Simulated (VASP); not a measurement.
# AgPt3: single point with r2SCAN

AgPt3:

```xyz
4
Lattice="3.8876 0.0000 0.0000 0.0000 3.8876 0.0000 0.0000 0.0000 3.8876" Properties=species:S:1:pos:R:3 pbc="T T T"
Ag    0.0000    0.0000    0.0000
Pt    0.0000    1.9438    1.9438
Pt    1.9438    0.0000    1.9438
Pt    1.9438    1.9438    0.0000
```

```json
{
 "Program": "VASP 6.6.1",
 "Task": "single point",
 "Functional": "r2SCAN",
 "Potentials or basis": "VASP PAW PBE potentials, release 64 (Ag, Pt)",
 "Cutoff": "520 eV",
 "k mesh": "9 × 9 × 9",
 "Occupations": "fermi-dirac, width 0.1 eV",
 "Spin": "no spin polarisation",
 "Dipole correction": "no",
 "Further INCAR settings": "ALGO = Normal; EDIFF = 1e-06; NBANDS = 28"
}
```

| Item | Value |
| --- | --- |
| Pressure | 17.1 GPa |

Levels at points of the mesh, in eV from the Fermi level:
```
           k point  band 18  band 19  band 20  band 21  band 22  band 23
(0.00, 0.00, 0.00)     0.29     0.84     0.84     0.84     2.17     2.17
```

It took 2.1 min on 1 thread of Intel(R) Xeon(R) Platinum 8488C (Sapphire Rapids) (shared host), peak memory 0.2 GiB.

Caveat: the PAW data sets were made with another functional, which shifts forces and pressure a little; spin-orbit coupling is left out, which moves the levels of the heavy elements.
